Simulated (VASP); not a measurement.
# LaPt2 (Fd-3m) in VASP: further runs

Runs on LaPt2. Level: r2SCAN. Tasks: single point.

All numbers are computed with VASP 6.6.1; they aren't measurements. Logs are shortened: lines on timing, memory, paths and dates and some standing lists are left out, and cuts for length are marked.

## (1) The cell of the first run

It takes space group Fd-3m (No. 227, cubic). Conventional cell: a = 7.822 Å, b = 7.822 Å, c = 7.822 Å, α = 90.00°, β = 90.00°, γ = 90.00°. La (site symmetry -43m) has 12 Pt at 3.24 Å and 4 La at 3.39 Å within 4.3 Å. Pt (site symmetry -3m) has 6 Pt at 2.77 Å and 6 La at 3.24 Å within 3.6 Å.

## (2) Single point, r2SCAN

Input file POSCAR:

```
LaPt2
1.0
    0.0000000000      3.9109781056      3.9109781056
    3.9109781056      0.0000000000      3.9109781056
    3.9109781056      3.9109781056      0.0000000000
La Pt
2 4
Direct
    0.0000000000      0.0000000000      0.0000000000
    0.2500000000      0.2500000000      0.2500000000
    0.6250000000      0.6250000000      0.6250000000
    0.1250000000      0.6250000000      0.6250000000
    0.6250000000      0.6250000000      0.1250000000
    0.6250000000      0.1250000000      0.6250000000
```

Input file INCAR.step1:

```
SYSTEM = LaPt2
PREC = Accurate
ENCUT = 520
ISMEAR = -1
SIGMA = 0.1
LREAL = .FALSE.
LASPH = .TRUE.
NELM = 60
NBANDS = 40
GGA = PE
ALGO = Normal
EDIFF = 1E-4
LWAVE = .TRUE.
LCHARG = .FALSE.
```

Input file INCAR.step2:

```
SYSTEM = LaPt2
PREC = Accurate
ENCUT = 520
EDIFF = 1E-7
ISMEAR = -1
SIGMA = 0.1
LREAL = .FALSE.
LASPH = .TRUE.
NELM = 60
ALGO = Normal
ISIF = 2
LWAVE = .FALSE.
LCHARG = .FALSE.
METAGGA = R2SCAN
LMIXTAU = .TRUE.
NBANDS = 40
ISTART = 1
```

Input file KPOINTS:

```
Automatic mesh
0
G
  7 7 7
  0 0 0
```

Potentials or basis: VASP PAW PBE potentials, release 64 (La, Pt).

Run with:

```console
$ cat potpaw_PBE.64/La/POTCAR potpaw_PBE.64/Pt/POTCAR > POTCAR
$ cp INCAR.step1 INCAR
$ mpirun -np 1 vasp_std > vasp.out
$ cp INCAR.step2 INCAR
$ mpirun -np 1 vasp_std > vasp.out
```

OUTCAR:

```text
SYSTEM = LaPt2
   PREC = Accurate
   ENCUT = 520
   EDIFF = 1E-7
   ISMEAR = -1
   LREAL = .FALSE.
   LASPH = .TRUE.
   NELM = 60
   ISIF = 2
   METAGGA = R2SCAN
   ISTART = 1

 ion  position               nearest neighbor table
   1  0.000  0.000  0.000-   5 3.24   5 3.24   6 3.24   3 3.24   4 3.24   5 3.24   3 3.24   4 3.24
                             6 3.24   4 3.24   3 3.24   6 3.24   2 3.39   2 3.39   2 3.39   2 3.39
   2  0.250  0.250  0.250-   5 3.24   4 3.24   6 3.24   3 3.24   4 3.24   6 3.24   3 3.24   4 3.24
                             5 3.24   3 3.24   5 3.24   6 3.24   1 3.39   1 3.39   1 3.39   1 3.39
   3  0.625  0.625  0.625-   4 2.77   5 2.77   6 2.77   5 2.77   6 2.77   4 2.77   1 3.24   2 3.24
                             1 3.24   2 3.24   1 3.24   2 3.24
   4  0.125  0.625  0.625-   3 2.77   5 2.77   6 2.77   3 2.77   5 2.77   6 2.77   2 3.24   1 3.24
                             1 3.24   2 3.24   2 3.24   1 3.24
   5  0.625  0.625  0.125-   3 2.77   3 2.77   4 2.77   6 2.77   6 2.77   4 2.77   1 3.24   2 3.24
                             1 3.24   2 3.24   1 3.24   2 3.24
   6  0.625  0.125  0.625-   3 2.77   5 2.77   3 2.77   4 2.77   5 2.77   4 2.77   2 3.24   1 3.24
                             2 3.24   2 3.24   1 3.24   1 3.24

  LATTYP: Found a face centered cubic cell.
 ALAT       =     7.8219562112

  Lattice vectors:

 A1 = (   0.0000000000,   3.9109781056,   3.9109781056)
 A2 = (   3.9109781056,   0.0000000000,   3.9109781056)
 A3 = (   3.9109781056,   3.9109781056,   0.0000000000)

Analysis of symmetry for initial positions (statically):
=====================================================================
 Subroutine PRICEL returns:
 Original cell was already a primitive cell.

 Routine SETGRP: Setting up the symmetry group for a
 face centered cubic supercell.

 Subroutine GETGRP returns: Found 48 space group operations
 (whereof 24 operations were pure point group operations)
 out of a pool of 48 trial point group operations.

The static configuration has the point symmetry T_d .
 The point group associated with its full space group is O_h .

Analysis of symmetry for dynamics (positions and initial velocities):
=====================================================================
 Subroutine PRICEL returns:
 Original cell was already a primitive cell.

 Routine SETGRP: Setting up the symmetry group for a
 face centered cubic supercell.

 Subroutine GETGRP returns: Found 48 space group operations
 (whereof 24 operations were pure point group operations)
 out of a pool of 48 trial point group operations.

The dynamic configuration has the point symmetry T_d .
 The point group associated with its full space group is O_h .

 Subroutine INISYM returns: Found 48 space group operations
 (whereof 24 operations are pure point group operations),
 and found     1 'primitive' translations

----------------------------------------------------------------------------------------

                                     Primitive cell

  volume of cell :     119.6427

  direct lattice vectors                    reciprocal lattice vectors
     0.000000000  3.910978106  3.910978106    -0.127845257  0.127845257  0.127845257
     3.910978106  0.000000000  3.910978106     0.127845257 -0.127845257  0.127845257
     3.910978106  3.910978106  0.000000000     0.127845257  0.127845257 -0.127845257

  length of vectors
     5.530958279  5.530958279  5.530958279     0.221434480  0.221434480  0.221434480

  position of ions in fractional coordinates (direct lattice)
     0.000000000  0.000000000  0.000000000
     0.250000000  0.250000000  0.250000000
     0.625000000  0.625000000  0.625000000
     0.125000000  0.625000000  0.625000000
     0.625000000  0.625000000  0.125000000
     0.625000000  0.125000000  0.625000000

  ion indices of the primitive-cell ions
   primitive index   ion index
                 1           1
                 2           2
                 3           3
                 4           4
                 5           5
                 6           6

----------------------------------------------------------------------------------------

 KPOINTS: Automatic mesh

Automatic generation of k-mesh.
 Grid dimensions read from file:
 generate k-points for:    7    7    7

 Generating k-lattice:

  Cartesian coordinates                     Fractional coordinates (reciprocal lattice)
    -0.018263608  0.018263608  0.018263608     0.142857143  0.000000000  0.000000000
     0.018263608 -0.018263608  0.018263608     0.000000000  0.142857143  0.000000000
     0.018263608  0.018263608 -0.018263608     0.000000000  0.000000000  0.142857143

  Length of vectors
     0.031633497  0.031633497  0.031633497

  Shift w.r.t. Gamma in fractional coordinates (k-lattice)
     0.000000000  0.000000000  0.000000000

 Subroutine IBZKPT returns following result:
 ===========================================

 Found     20 irreducible k-points:

[... 52 lines left out ...]
  Thomas-Fermi vector in A             =   2.445169
   LORBIT       =      0    0 simple, 1 ext, 2 COOP (PROOUT), +10 PAW based schemes
   METAGGA = R2SCAN    functional components
   LHFCALC =     F    Hartree Fock is set to
   AEXX    =    0.0000 exact exchange contribution
   IVDW    =     0    specifies the selected vdW correction
   LEPSILON=     F    determine dielectric tensor
   LRPA    =     F    only Hartree local field effects (RPA)
 non-spin polarized calculation
  energy-cutoff  :      520.00
  volume of cell :      119.64
 maximum number of plane-waves:      3242
 NGX is ok and might be reduce to    42
   NGX = 21   NGY = 21   NGZ = 21

 number of electron      61.9999995 magnetization

 Free energy of the ion-electron system (eV)
  ---------------------------------------------------
  ext. energy  EPLUGINS =         0.00000000
  ---------------------------------------------------
  free energy    TOTEN  =      -272.54956017 eV

  energy without entropy =     -272.46930278  energy(sigma->0) =     -272.50943148

 E-fermi :  10.9129     XC(G=0): -12.9441

 val. band max:       10.8274419822   @ k =  -0.1429   0.1429   0.0000
 cond. band min:      10.9188492687   @ k =  -0.4286   0.4286   0.0000
 fundamental gap:      0.0914072865
 Fermi energy:        10.9128620071

 k-point     1 :       0.0000    0.0000    0.0000
  band No.  band energies     occupation
      1     -23.3017      2.00000
      2     -22.8904      2.00000
      3      -6.9705      2.00000
      4      -6.9705      2.00000
      5      -6.9705      2.00000
      6      -6.1182      2.00000
[... 32 lines left out ...]
     39      12.8857      0.00000
     40      12.8916      0.00000

 k-point     2 :       0.1429    0.0000    0.0000
  band No.  band energies     occupation
      1     -23.2864      2.00000
      2     -22.9062      2.00000
      3      -6.9845      2.00000
      4      -6.9845      2.00000
      5      -6.9631      2.00000
      6      -6.1422      2.00000
[... 32 lines left out ...]
     39      12.9422      0.00000
     40      13.0511      0.00000

 k-point     3 :       0.2857    0.0000    0.0000
  band No.  band energies     occupation
      1     -23.2466      2.00000
      2     -22.9468      2.00000
      3      -7.0134      2.00000
      4      -7.0134      2.00000
      5      -6.9878      2.00000
      6      -6.1416      2.00000
[... 32 lines left out ...]
     39      13.0595      0.00000
     40      13.0617      0.00000

 k-point     4 :       0.4286    0.0000    0.0000
  band No.  band energies     occupation
      1     -23.2049      2.00000
      2     -22.9892      2.00000
      3      -7.0440      2.00000
      4      -7.0343      2.00000
      5      -7.0343      2.00000
      6      -6.0921      2.00000
[... 32 lines left out ...]
     39      12.9145      0.00000
     40      13.1759      0.00000
[... 600 lines left out ...]
     39      13.0438      0.00000
     40      13.1078      0.00000

 k-point    19 :      -0.4286    0.4286    0.1429
  band No.  band energies     occupation
      1     -23.1378      2.00000
      2     -23.0569      2.00000
      3      -7.1834      2.00000
      4      -7.1525      2.00000
      5      -6.6372      2.00000
      6      -6.4715      2.00000
[... 32 lines left out ...]
     39      13.1194      0.00000
     40      13.1249      0.00000

 k-point    20 :      -0.2857    0.4286    0.1429
  band No.  band energies     occupation
      1     -23.1252      2.00000
      2     -23.0696      2.00000
      3      -7.2165      2.00000
      4      -7.1442      2.00000
      5      -6.6390      2.00000
      6      -6.4496      2.00000
[... 32 lines left out ...]
     39      13.0340      0.00000
     40      13.1052      0.00000

------------------------ aborting loop because EDIFF is reached ----------------------------------------

  FORCE on cell =-STRESS in cart. coord.  units (eV):
  Direction    XX          YY          ZZ          XY          YZ          ZX
  --------------------------------------------------------------------------------------
  -------------------------------------------------------------------------------------
  Total        0.0148578      0.0148578      0.0148578     -0.0000000      0.0000000      0.0000000
  in kB        0.1989654      0.1989654      0.1989654     -0.0000000      0.0000000      0.0000000
  external PRESSURE =       0.1989654 kB  Pullay stress =       0.0000000 kB

 VOLUME and BASIS-vectors are now :
 -----------------------------------------------------------------------------
  energy-cutoff  :      520.00
  volume of cell :      119.64
      direct lattice vectors                 reciprocal lattice vectors
     0.000000000  3.910978106  3.910978106    -0.127845257  0.127845257  0.127845257
     3.910978106  0.000000000  3.910978106     0.127845257 -0.127845257  0.127845257
     3.910978106  3.910978106  0.000000000     0.127845257  0.127845257 -0.127845257

 POSITION                                       TOTAL-FORCE (eV/Angst)
 -----------------------------------------------------------------------------------
      0.00000      0.00000      0.00000        -0.000000      0.000000     -0.000000
      1.95549      1.95549      1.95549        -0.000000     -0.000000      0.000000
      4.88872      4.88872      4.88872         0.000000      0.000000      0.000000
      4.88872      2.93323      2.93323         0.000000      0.000000      0.000000
      2.93323      2.93323      4.88872         0.000000      0.000000      0.000000
      2.93323      4.88872      2.93323         0.000000      0.000000      0.000000
 -----------------------------------------------------------------------------------
    total drift:                                0.000000      0.000000      0.000000

  FREE ENERGIE OF THE ION-ELECTRON SYSTEM (eV)
  ---------------------------------------------------
  free  energy   TOTEN  =      -272.5495601703 eV

  energy  without entropy=     -272.4693027805  energy(sigma->0) =     -272.50943148
```

It took 6.2 min on 1 thread of Intel Xeon 6975P-C (Granite Rapids), shared host; peak memory 0.32 GiB.

Results:

```
Free energy            : -272.5496 eV
Pressure               : 0.0 GPa
Band gap on the k mesh : zero (bands 31 and 32 overlap by 0.54 eV)
```

Caveat: the PAW data sets were made with another functional, which shifts forces and pressure a little; spin-orbit coupling is left out, which moves the levels of the heavy elements.

## (3) Single point, r2SCAN

This run uses another cell than the first one, of 18.74 Å³/atom.

Changes to POSCAR since step 2:

```diff
@@ -2,5 +2,5 @@
 1.0
-    0.0000000000      3.9109781056      3.9109781056
-    3.9109781056      0.0000000000      3.9109781056
-    3.9109781056      3.9109781056      0.0000000000
+    0.0000000000      3.8311398200      3.8311398200
+    3.8311398200      0.0000000000      3.8311398200
+    3.8311398200      3.8311398200      0.0000000000
 La Pt
```

Input file INCAR.step1:

```
  ALGO = Normal
  EDIFF = 1E-4
  ENCUT = 520
  GGA = PE
  ISMEAR = -1
  LASPH = True
  LCHARG = False
  LREAL = False
  LWAVE = True
  NBANDS = 40
  NELM = 80
  PREC = Accurate
  SIGMA = 0.1
```

Input file INCAR.step2:

```
  ALGO = Normal
  EDIFF = 1E-6
  ENCUT = 520
  ISIF = 2
  ISMEAR = -1
  ISTART = 1
  LASPH = True
  LCHARG = False
  LMIXTAU = True
  LREAL = False
  LWAVE = False
  METAGGA = R2SCAN
  NBANDS = 40
  NELM = 80
  PREC = Accurate
  SIGMA = 0.1
```

Input file KPOINTS:

```
k-points
0
Gamma
  8 8 8
```

Potentials or basis: VASP PAW PBE potentials, release 64 (La, Pt).

Run with:

```console
$ cat potpaw_PBE.64/La/POTCAR potpaw_PBE.64/Pt/POTCAR > POTCAR
$ cp INCAR.step1 INCAR
$ mpirun -np 1 vasp_std > vasp.out
$ cp INCAR.step2 INCAR
$ mpirun -np 1 vasp_std > vasp.out
```

Run time: 5.3 min. Hardware: 1 thread of Intel Xeon 6975P-C (Granite Rapids), shared host; peak memory 0.34 GiB.

The run converged. Its results:

- Free energy: -272.3103 eV
- Pressure: 11.2 GPa
- Band gap on the k mesh: zero (bands 31 and 32 overlap by 0.62 eV)

Levels at points of the mesh, in eV from the Fermi level:
| k point | band 27 | band 28 | band 29 | band 30 | band 31 | band 32 | band 33 | band 34 | band 35 | band 36 |
| --- | --- | --- | --- | --- | --- | --- | --- | --- | --- | --- |
| (0.00, 0.00, 0.00) | -1.74 | -1.74 | 0.03 | 0.03 | 0.03 | 0.17 | 0.25 | 0.25 | 0.25 | 2.09 |
| (0.50, 0.00, 0.00) | -2.46 | -1.94 | -1.94 | 0.01 | 0.01 | 0.25 | 0.36 | 1.77 | 1.77 | 1.85 |
| (0.50, 0.50, 0.00) | -2.21 | -2.21 | -2.16 | -2.16 | 0.26 | 0.26 | 1.30 | 1.30 | 1.81 | 1.81 |

Caveat: the cell stands under pressure; the PAW data sets were made with another functional, which shifts forces and pressure a little; spin-orbit coupling is left out, which moves the levels of the heavy elements.

## (4) Single point, r2SCAN

This run uses another cell than the first one, of 19.14 Å³/atom.

Changes to POSCAR since step 3:

```diff
@@ -2,5 +2,5 @@
 1.0
-    0.0000000000      3.8311398200      3.8311398200
-    3.8311398200      0.0000000000      3.8311398200
-    3.8311398200      3.8311398200      0.0000000000
+    0.0000000000      3.8581205700      3.8581205700
+    3.8581205700      0.0000000000      3.8581205700
+    3.8581205700      3.8581205700      0.0000000000
 La Pt
```

Input file INCAR.step1:

```
  PREC = Accurate
  ENCUT = 520
  ISMEAR = -1
  SIGMA = 0.1
  LREAL = F
  LASPH = T
  NELM = 60
  NBANDS = 40
  GGA = PE
  ALGO = Normal
  EDIFF = 1E-4
  LWAVE = T
  LCHARG = F
```

Input file INCAR.step2:

```
  PREC = Accurate
  ENCUT = 520
  EDIFF = 1E-6
  ISMEAR = -1
  SIGMA = 0.1
  LREAL = F
  LASPH = T
  NELM = 60
  ALGO = Normal
  ISIF = 2
  LWAVE = F
  LCHARG = T
  METAGGA = R2SCAN
  LMIXTAU = T
  LELF = T
  LVHAR = T
  NBANDS = 40
  ISTART = 1
```

Input file KPOINTS:

```
regular mesh
0
Gamma
  8 8 8
```

Run with:

```console
$ cat potpaw_PBE.64/La/POTCAR potpaw_PBE.64/Pt/POTCAR > POTCAR
$ cp INCAR.step1 INCAR
$ mpirun -np 1 vasp_std > vasp.out
$ cp INCAR.step2 INCAR
$ mpirun -np 1 vasp_std > vasp.out
```

It took 6.9 min on 1 thread of Intel Xeon 6975P-C (Granite Rapids), shared host; peak memory 0.36 GiB.

The run converged. Its results:

| Item | Value |
| --- | --- |
| Free energy | -272.4470 eV |
| Pressure | 7.0 GPa |
| Band gap on the k mesh | zero (bands 31 and 32 overlap by 0.59 eV) |

Levels at points of the mesh, in eV from the Fermi level:
| k point | band 28 | band 29 | band 30 | band 31 | band 32 | band 33 | band 34 | band 35 |
| --- | --- | --- | --- | --- | --- | --- | --- | --- |
| (0.00, 0.00, 0.00) | -1.66 | 0.02 | 0.02 | 0.02 | 0.20 | 0.22 | 0.22 | 0.22 |
| (0.50, 0.00, 0.00) | -1.90 | -1.90 | 0.04 | 0.04 | 0.22 | 0.36 | 1.71 | 1.71 |
| (0.50, 0.50, 0.00) | -2.16 | -2.11 | -2.11 | 0.24 | 0.24 | 1.28 | 1.28 | 1.79 |

Caveat: the cell stands under pressure; the PAW data sets were made with another functional, which shifts forces and pressure a little; spin-orbit coupling is left out, which moves the levels of the heavy elements.

## (5) Single point, r2SCAN

This run uses another cell than the first one, of 19.54 Å³/atom.

Changes to POSCAR since step 4:

```diff
@@ -2,5 +2,5 @@
 1.0
-    0.0000000000      3.8581205700      3.8581205700
-    3.8581205700      0.0000000000      3.8581205700
-    3.8581205700      3.8581205700      0.0000000000
+    0.0000000000      3.8847291400      3.8847291400
+    3.8847291400      0.0000000000      3.8847291400
+    3.8847291400      3.8847291400      0.0000000000
 La Pt
```

Input file INCAR.step1:

```
SYSTEM = LaPt2
  ALGO = Normal
  EDIFF = 1E-4
  ENCUT = 520
  GGA = PE
  ISMEAR = -1
  LASPH = .True.
  LCHARG = .False.
  LREAL = .False.
  LWAVE = .True.
  NBANDS = 40
  NELM = 80
  PREC = Accurate
  SIGMA = 0.1
```

Input file INCAR.step2:

```
SYSTEM = LaPt2
  ALGO = Normal
  EDIFF = 1E-6
  ENCUT = 520
  ISIF = 2
  ISMEAR = -1
  ISTART = 1
  LASPH = .True.
  LCHARG = .False.
  LMIXTAU = .True.
  LREAL = .False.
  LWAVE = .False.
  METAGGA = R2SCAN
  NBANDS = 40
  NELM = 80
  PREC = Accurate
  SIGMA = 0.1
```

Input file KPOINTS:

```
k-points
0
Gamma
  8 8 8
  0 0 0
```

Run with:

```console
$ cat potpaw_PBE.64/La/POTCAR potpaw_PBE.64/Pt/POTCAR > POTCAR
$ cp INCAR.step1 INCAR
$ mpirun -np 1 vasp_std > vasp.out
$ cp INCAR.step2 INCAR
$ mpirun -np 1 vasp_std > vasp.out
```

Wall time 6.8 min (1 thread of Intel Xeon 6975P-C (Granite Rapids), shared host); peak memory 0.37 GiB.

The run converged. Its results:

```
Free energy            : -272.5246 eV
Pressure               : 3.3 GPa
Band gap on the k mesh : zero (bands 31 and 32 overlap by 0.57 eV)
```

Levels at points of the mesh, in eV from the Fermi level:
| k point | band 28 | band 29 | band 30 | band 31 | band 32 | band 33 | band 34 | band 35 |
| --- | --- | --- | --- | --- | --- | --- | --- | --- |
| (0.00, 0.00, 0.00) | -1.59 | 0.01 | 0.01 | 0.01 | 0.19 | 0.19 | 0.19 | 0.23 |
| (0.50, 0.00, 0.00) | -1.86 | -1.86 | 0.07 | 0.07 | 0.19 | 0.36 | 1.67 | 1.67 |
| (0.50, 0.50, 0.00) | -2.10 | -2.06 | -2.06 | 0.23 | 0.23 | 1.25 | 1.25 | 1.76 |

Caveat: the cell stands under pressure; the PAW data sets were made with another functional, which shifts forces and pressure a little; spin-orbit coupling is left out, which moves the levels of the heavy elements.

## (6) Overview

| cell | k mesh | gap on the mesh (eV) | pressure (GPa) |
| --- | --- | --- | --- |
| a = 5.531 Å, angles 60.0°, 6 atoms | 7 × 7 × 7 | none | 0.0 |
| a = 5.418 Å, angles 60.0°, 6 atoms | 8 × 8 × 8 | none | 11.2 |
| a = 5.456 Å, angles 60.0°, 6 atoms | 8 × 8 × 8 | none | 7.0 |
| a = 5.494 Å, angles 60.0°, 6 atoms | 8 × 8 × 8 | none | 3.3 |

Alike in all rows: task single point; level r2SCAN; potentials or basis VASP PAW PBE potentials, release 64 (La, Pt); no spin polarisation; cutoff (eV) 520; smearing fermi-dirac 0.1 eV.

Caveats: the PAW data sets were made with another functional, which shifts forces and pressure a little; spin-orbit coupling is left out, which moves the levels of the heavy elements; the cell stands under pressure (at least some runs).

Total energies depend on the potentials used, so only differences within one code and one set of settings carry meaning.

The gap in the log of VASP goes by the Fermi energy; the results here count the filled bands.